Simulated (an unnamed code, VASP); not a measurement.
# TiP (P6_3/mmc): VASP beside the unnamed code

Aim: how closely do two programs agree when they are given the same cell, functional and k mesh? The cell is taken from a series of runs on this material, whose earlier steps may have relaxed, scaled, displaced or heated it; both programs get it as it stands.

Main program and level: unnamed code; plane waves, with VASP 6.6.1 beside it; PBE.

## 1. Starting point

Symmetry: P6_3/mmc, No. 194, hexagonal system. The conventional cell has a = 3.499 Å, b = 3.499 Å, c = 11.682 Å, α = 90.00°, β = 90.00°, γ = 120.00°. Nearest to Ti lie 6 P at 2.44 to 2.55 Å. Nearest to P lie 6 Ti at 2.55 Å. Nearest to P lie 6 Ti at 2.44 Å. Farther neighbours are not listed.

As a file:

```xyz
8
Lattice="3.4991 0.0000 0.0000 -1.7496 3.0303 0.0000 0.0000 0.0000 11.6818" Properties=species:S:1:pos:R:3 pbc="T T T"
Ti    0.0000    2.0202    4.4798
Ti    1.7496    1.0101   10.3207
Ti    1.7496    1.0101    7.2020
Ti    0.0000    2.0202    1.3611
P     1.7496    1.0101    2.9205
P     0.0000    2.0202    8.7614
P     0.0000    0.0000    5.8409
P     0.0000    0.0000    0.0000
```

## 2. VASP: relaxation of cell and atoms, PBE

The relaxed volume is the usual yardstick between codes: in a stiff, nearly cubic crystal its relative difference is about their pressure difference at one cell divided by the bulk modulus.

Lines of VASP's logs that name or quote its potential files are left out.

File INCAR:

```
SYSTEM = TiP
PREC = Accurate
ENCUT = 500
EDIFF = 1E-07
NELM = 120
ISMEAR = -1
SIGMA = 0.05
LREAL = .FALSE.
ALGO = Normal
GGA = PE
NBANDS = 42
LASPH = .TRUE.
LORBIT = 11
LWAVE = .FALSE.
LCHARG = .FALSE.
ISIF = 3
IBRION = 2
NSW = 80
EDIFFG = -0.005
GGA_COMPAT = .FALSE.
NELMIN = 4
KPAR = 2
```

File POSCAR:

```
TiP
1.0
    3.4991440000      0.0000000000      0.0000000000
   -1.7495720000      3.0303470000      0.0000000000
    0.0000000000      0.0000000000     11.6818400000
Ti P
4 4
Direct
    0.3333332783      0.6666665567      0.3834847935
    0.6666667217      0.3333334433      0.8834847935
    0.6666667217      0.3333334433      0.6165152065
    0.3333332783      0.6666665567      0.1165152065
    0.6666667217      0.3333334433      0.2500000000
    0.3333332783      0.6666665567      0.7500000000
    0.0000000000      0.0000000000      0.5000000000
    0.0000000000      0.0000000000      0.0000000000
```

File KPOINTS:

```
Automatic mesh
0
Gamma
13 13 4
0 0 0
```

Potentials, in the order of the species: Ti_sv and P (PBE family, release 64).

Launch:

```sh
$ mpirun -np 2 vasp_std
```

Numbers of over 12 decimals in the logs are rounded to 6 here.

Log:

```text
[banner, memory and clock lines left out]
running    2 mpi-ranks, on    1 nodes
 distrk:  each k-point on    1 cores,    2 groups
 distr:  one band on    1 cores,    1 groups

 POSCAR found type information on POSCAR TiP
 POSCAR found :  2 types and       8 ions
 LDA part: xc-table for (Slater+PW92), standard interpolation
 POSCAR, INCAR and KPOINTS ok, starting setup
 FFT: planning ... GRIDC
 FFT: planning ... GRID_SOFT
 FFT: planning ... GRID
 WAVECAR not read
 entering main loop
       N       E                     dE             d eps       ncg     rms          rms(c)
DAV:   1     0.845055204345E+03    0.84506E+03   -0.32164E+04  5292   0.178E+03
DAV:   2     0.557745646894E+02   -0.78928E+03   -0.77225E+03  5292   0.549E+02
DAV:   3    -0.599233716101E+02   -0.11570E+03   -0.11350E+03  8338   0.176E+02
DAV:   4    -0.719251522084E+02   -0.12002E+02   -0.11945E+02  7912   0.522E+01
DAV:   5    -0.726283016585E+02   -0.70315E+00   -0.70234E+00  8112   0.118E+01    0.257E+01
DAV:   6    -0.627311864887E+02    0.98971E+01   -0.79467E+01  7054   0.548E+01    0.859E+00
DAV:   7    -0.625012265465E+02    0.22996E+00   -0.95135E+00  7320   0.181E+01    0.581E+00
DAV:   8    -0.624999626413E+02    0.12639E-02   -0.73412E-01  7330   0.491E+00    0.116E+00
DAV:   9    -0.624969413725E+02    0.30213E-02   -0.13737E-01  7470   0.228E+00    0.666E-01
DAV:  10    -0.625001261741E+02   -0.31848E-02   -0.89005E-03  6536   0.616E-01    0.122E-01
DAV:  11    -0.625002394378E+02   -0.11326E-03   -0.10980E-03  8382   0.147E-01    0.660E-02
DAV:  12    -0.625002373066E+02    0.21313E-05   -0.16876E-04  7392   0.703E-02    0.172E-02
DAV:  13    -0.625002360566E+02    0.12499E-05   -0.56407E-05  7766   0.427E-02    0.780E-03
DAV:  14    -0.625002353549E+02    0.70176E-06   -0.65259E-06  7378   0.145E-02    0.231E-03
DAV:  15    -0.625002351764E+02    0.17848E-06   -0.20884E-07  4960   0.374E-03    0.906E-04
DAV:  16    -0.625002354886E+02   -0.31227E-06   -0.74594E-08  4310   0.179E-03    0.422E-04
DAV:  17    -0.625002354590E+02    0.29690E-07   -0.17765E-08  4336   0.110E-03
   1 F= -.62500235E+02 E0= -.62485391E+02  d E =-.625002E+02
[...]
2 F= -.62500802E+02 E0= -.62486021E+02  d E =-.566354E-03
[...]
3 F= -.62500896E+02 E0= -.62486098E+02  d E =-.660726E-03
[...]
4 F= -.62501070E+02 E0= -.62486390E+02  d E =-.173913E-03
[...]
5 F= -.62501070E+02 E0= -.62486392E+02  d E =-.173866E-03
 curvature:  -0.58 expect dE=-0.488E-05 dE for cont linesearch -0.143E-08
 trial: gam= 0.01921 g(F)=  0.699E-05 g(S)=  0.145E-05 ort = 0.104E-05 (trialstep = 0.949E+00)
 search vector abs. value=  0.863E-05
 bond charge predicted
       N       E                     dE             d eps       ncg     rms          rms(c)
DAV:   1    -0.625010524896E+02    0.17567E-04   -0.12417E-03  6710   0.527E-01    0.139E-02
DAV:   2    -0.625010767045E+02   -0.24215E-04   -0.28625E-04  5490   0.105E-01    0.965E-03
DAV:   3    -0.625010761874E+02    0.51708E-06   -0.12148E-05  7444   0.258E-02    0.576E-03
DAV:   4    -0.625010755453E+02    0.64217E-06   -0.27064E-06  7040   0.119E-02    0.112E-03
DAV:   5    -0.625010755296E+02    0.15629E-07   -0.57908E-07  6354   0.532E-03
   6 F= -.62501076E+02 E0= -.62486396E+02  d E =-.547858E-05
 trial-energy change:   -0.000005  1 .order   -0.000005   -0.000008   -0.000003
 step:   1.4301(harm=  1.4301)  dis= 0.00039  next Energy=   -62.501076 (dE=-0.604E-05)
 reached required accuracy - stopping structural energy minimisation
```

From OUTCAR (step 2):

```text
ion  position               nearest neighbor table
   1  0.333  0.667  0.383-   7 2.44   7 2.44   7 2.44   5 2.55   5 2.55   5 2.55
   2  0.667  0.333  0.883-   8 2.44   8 2.44   8 2.44   6 2.55   6 2.55   6 2.55
   3  0.667  0.333  0.617-   7 2.44   7 2.44   7 2.44   6 2.55   6 2.55   6 2.55
   4  0.333  0.667  0.117-   8 2.44   8 2.44   8 2.44   5 2.55   5 2.55   5 2.55
   5  0.667  0.333  0.250-   1 2.55   4 2.55   1 2.55   4 2.55   1 2.55   4 2.55
   6  0.333  0.667  0.750-   2 2.55   3 2.55   2 2.55   3 2.55   2 2.55   3 2.55
   7  0.000  0.000  0.500-   1 2.44   3 2.44   3 2.44   1 2.44   3 2.44   1 2.44
   8  0.000  0.000  0.000-   4 2.44   2 2.44   4 2.44   2 2.44   2 2.44   4 2.44

  LATTYP: Found a hexagonal cell.
 ALAT       =     3.4991440000
 C/A-ratio  =     3.3384850695

 Subroutine GETGRP returns: Found 24 space group operations
 (whereof 12 operations were pure point group operations)

The static configuration has the point symmetry D_3d.
 The point group associated with its full space group is D_6h.

 Found     63 irreducible k-points:

   k-points           NKPTS =     63   k-points in BZ     NKDIM =     63   number of bands    NBANDS=     42

   dimension x,y,z NGX =    28 NGY =   28 NGZ =   90
   dimension x,y,z NGXF=    56 NGYF=   56 NGZF=  180

   ENCUT  =  500.0 eV  36.75 Ry    6.06 a.u.   6.38  6.38 21.30*2*pi/ulx,y,z

   NELECT =      68.0000    total number of electrons

 k-points in reciprocal lattice and weights: Automatic mesh
   0.00000000  0.00000000  0.00000000       0.001
   0.07692308  0.00000000  0.00000000       0.009
   0.15384615  0.00000000  0.00000000       0.009
   0.23076923  0.00000000  0.00000000       0.009
   0.30769231  0.00000000  0.00000000       0.009
   0.38461538  0.00000000  0.00000000       0.009
   0.46153846  0.00000000  0.00000000       0.009
   0.07692308  0.07692308  0.00000000       0.009
   0.15384615  0.07692308  0.00000000       0.018
[...]
0.38461538  0.23076923  0.50000000       0.009
   0.30769231  0.30769231  0.50000000       0.009

 average (electrostatic) potential at core
       1 -72.1435       2 -72.1435       3 -72.1435       4 -72.1435       5 -79.2660
       6 -79.2660       7 -79.4237       8 -79.4237

 E-fermi :   9.1223

 k-point     1 :       0.0000    0.0000    0.0000
  band No.  band energies     occupation
    ...
     30       8.2383      2.00000
     31       8.7944      1.99717
     32       8.7944      1.99717
     33       8.8837      1.98321
     34       8.8837      1.98321
     35       9.4535      0.00265
     36       9.4657      0.00208
     37       9.4657      0.00208
     38       9.6770      0.00003
     39       9.6771      0.00003
    ...

 k-point     2 :       0.0769    0.0000    0.0000
  band No.  band energies     occupation
    ...
     30       8.1082      2.00000
     31       8.3559      2.00000
     32       8.4834      1.99999
     33       8.5412      1.99998
     34       8.9589      1.92655
     35       9.1818      0.46656
     36       9.4422      0.00332
     37       9.6537      0.00005
     38       9.6809      0.00003
     39      10.1414      0.00000
    ...

 k-point     3 :       0.1538    0.0000    0.0000
  band No.  band energies     occupation
    ...
     31       7.6467      2.00000
     32       8.1568      2.00000
     33       8.2683      2.00000
     34       8.9142      1.96930
     35       9.1762      0.50770
     36       9.4234      0.00483
     37       9.5703      0.00026
     38       9.6726      0.00003
     39      10.2917      0.00000
     40      10.4891      0.00000
    ...

  Total       -0.0006354     -0.0006354      0.0068702      0.0000000      0.0000000      0.0000000
  in kB       -0.0082047     -0.0082047      0.0887087      0.0000000      0.0000000      0.0000000
  external PRESSURE =       0.0240997 kB  Pullay stress =       0.0000000 kB

  energy-cutoff  :      500.00
  volume of cell :      124.08
      direct lattice vectors                 reciprocal lattice vectors
     3.496846989  0.000000000 -0.000000000     0.285971906  0.165105990  0.000000000
    -1.748423494  3.028357731  0.000000000     0.000000000  0.330211979  0.000000000
    -0.000000000 -0.000000000 11.717342179     0.000000000  0.000000000  0.085343586

 POSITION                                       TOTAL-FORCE (eV/Angst)
 -----------------------------------------------------------------------------------
     -0.00000      2.01890      4.49510         0.000000      0.000000     -0.001941
      1.74842      1.00945     10.35377         0.000000     -0.000000     -0.001941
      1.74842      1.00945      7.22224        -0.000000     -0.000000      0.001941
     -0.00000      2.01890      1.36357        -0.000000      0.000000      0.001941
      1.74842      1.00945      2.92934         0.000000     -0.000000      0.000000
     -0.00000      2.01890      8.78801        -0.000000      0.000000      0.000000
     -0.00000     -0.00000      5.85867        -0.000000     -0.000000      0.000000
      0.00000      0.00000      0.00000        -0.000000     -0.000000      0.000000
 -----------------------------------------------------------------------------------
    total drift:                               -0.000000      0.000192      0.000310

  FREE ENERGIE OF THE ION-ELECTRON SYSTEM (eV)
  ---------------------------------------------------
  free  energy   TOTEN  =       -62.5010755296 eV

  energy  without entropy=      -62.4717161046  energy(sigma->0) =      -62.48639582

 reached required accuracy - stopping structural energy minimisation

 total charge
# of ion       s       p       d       tot
------------------------------------------
    1        2.167   6.151   1.972  10.291
    2        2.167   6.151   1.972  10.291
    3        2.167   6.151   1.972  10.291
    4        2.167   6.151   1.972  10.291
    5        1.030   1.509   0.000   2.539
    6        1.030   1.509   0.000   2.539
    7        1.033   1.587   0.000   2.620
    8        1.033   1.587   0.000   2.620
--------------------------------------------------
tot         12.795  30.796   7.890  51.481

[... 3 further parts left out ...]
```

CONTCAR:

```
TiP
   1.00000000000000
     3.4968469885531879    0.0000000000000000   -0.0000000000000000
    -1.7484234942765939    3.0283577309079424    0.0000000000000000
    -0.0000000000000000   -0.0000000000000000   11.7173421793644668
  Ti              P
     4     4
Direct
     0.3333332783000031    0.6666665567000010    0.3836277260357573
     0.6666667216999969    0.3333334432999990    0.8836277260357572
     0.6666667216999969    0.3333334432999990    0.6163722739642428
     0.3333332783000031    0.6666665567000010    0.1163722739642427
     0.6666667216999969    0.3333334432999990    0.2500000000000000
     0.3333332783000031    0.6666665567000010    0.7500000000000000
     0.0000000000000000    0.0000000000000000    0.5000000000000000
     0.0000000000000000    0.0000000000000000    0.0000000000000000
```

(Continued in part 2 of 2.)

[Lines on the potential files, build, host, timing and source positions are cut from VASP's logs without a mark.]

[Logs are printed without paths, hosts, clocks, repeated set-up lines and the standing remarks that a program may print on its own settings, such as how far it seeks lower states.]

[Hosts, paths, dates, database ids (printed as entryN), source tags and the programs' standing remarks are cut or masked in the printed files.]

[VASP runs that did not converge can be left out without a line of their own.]
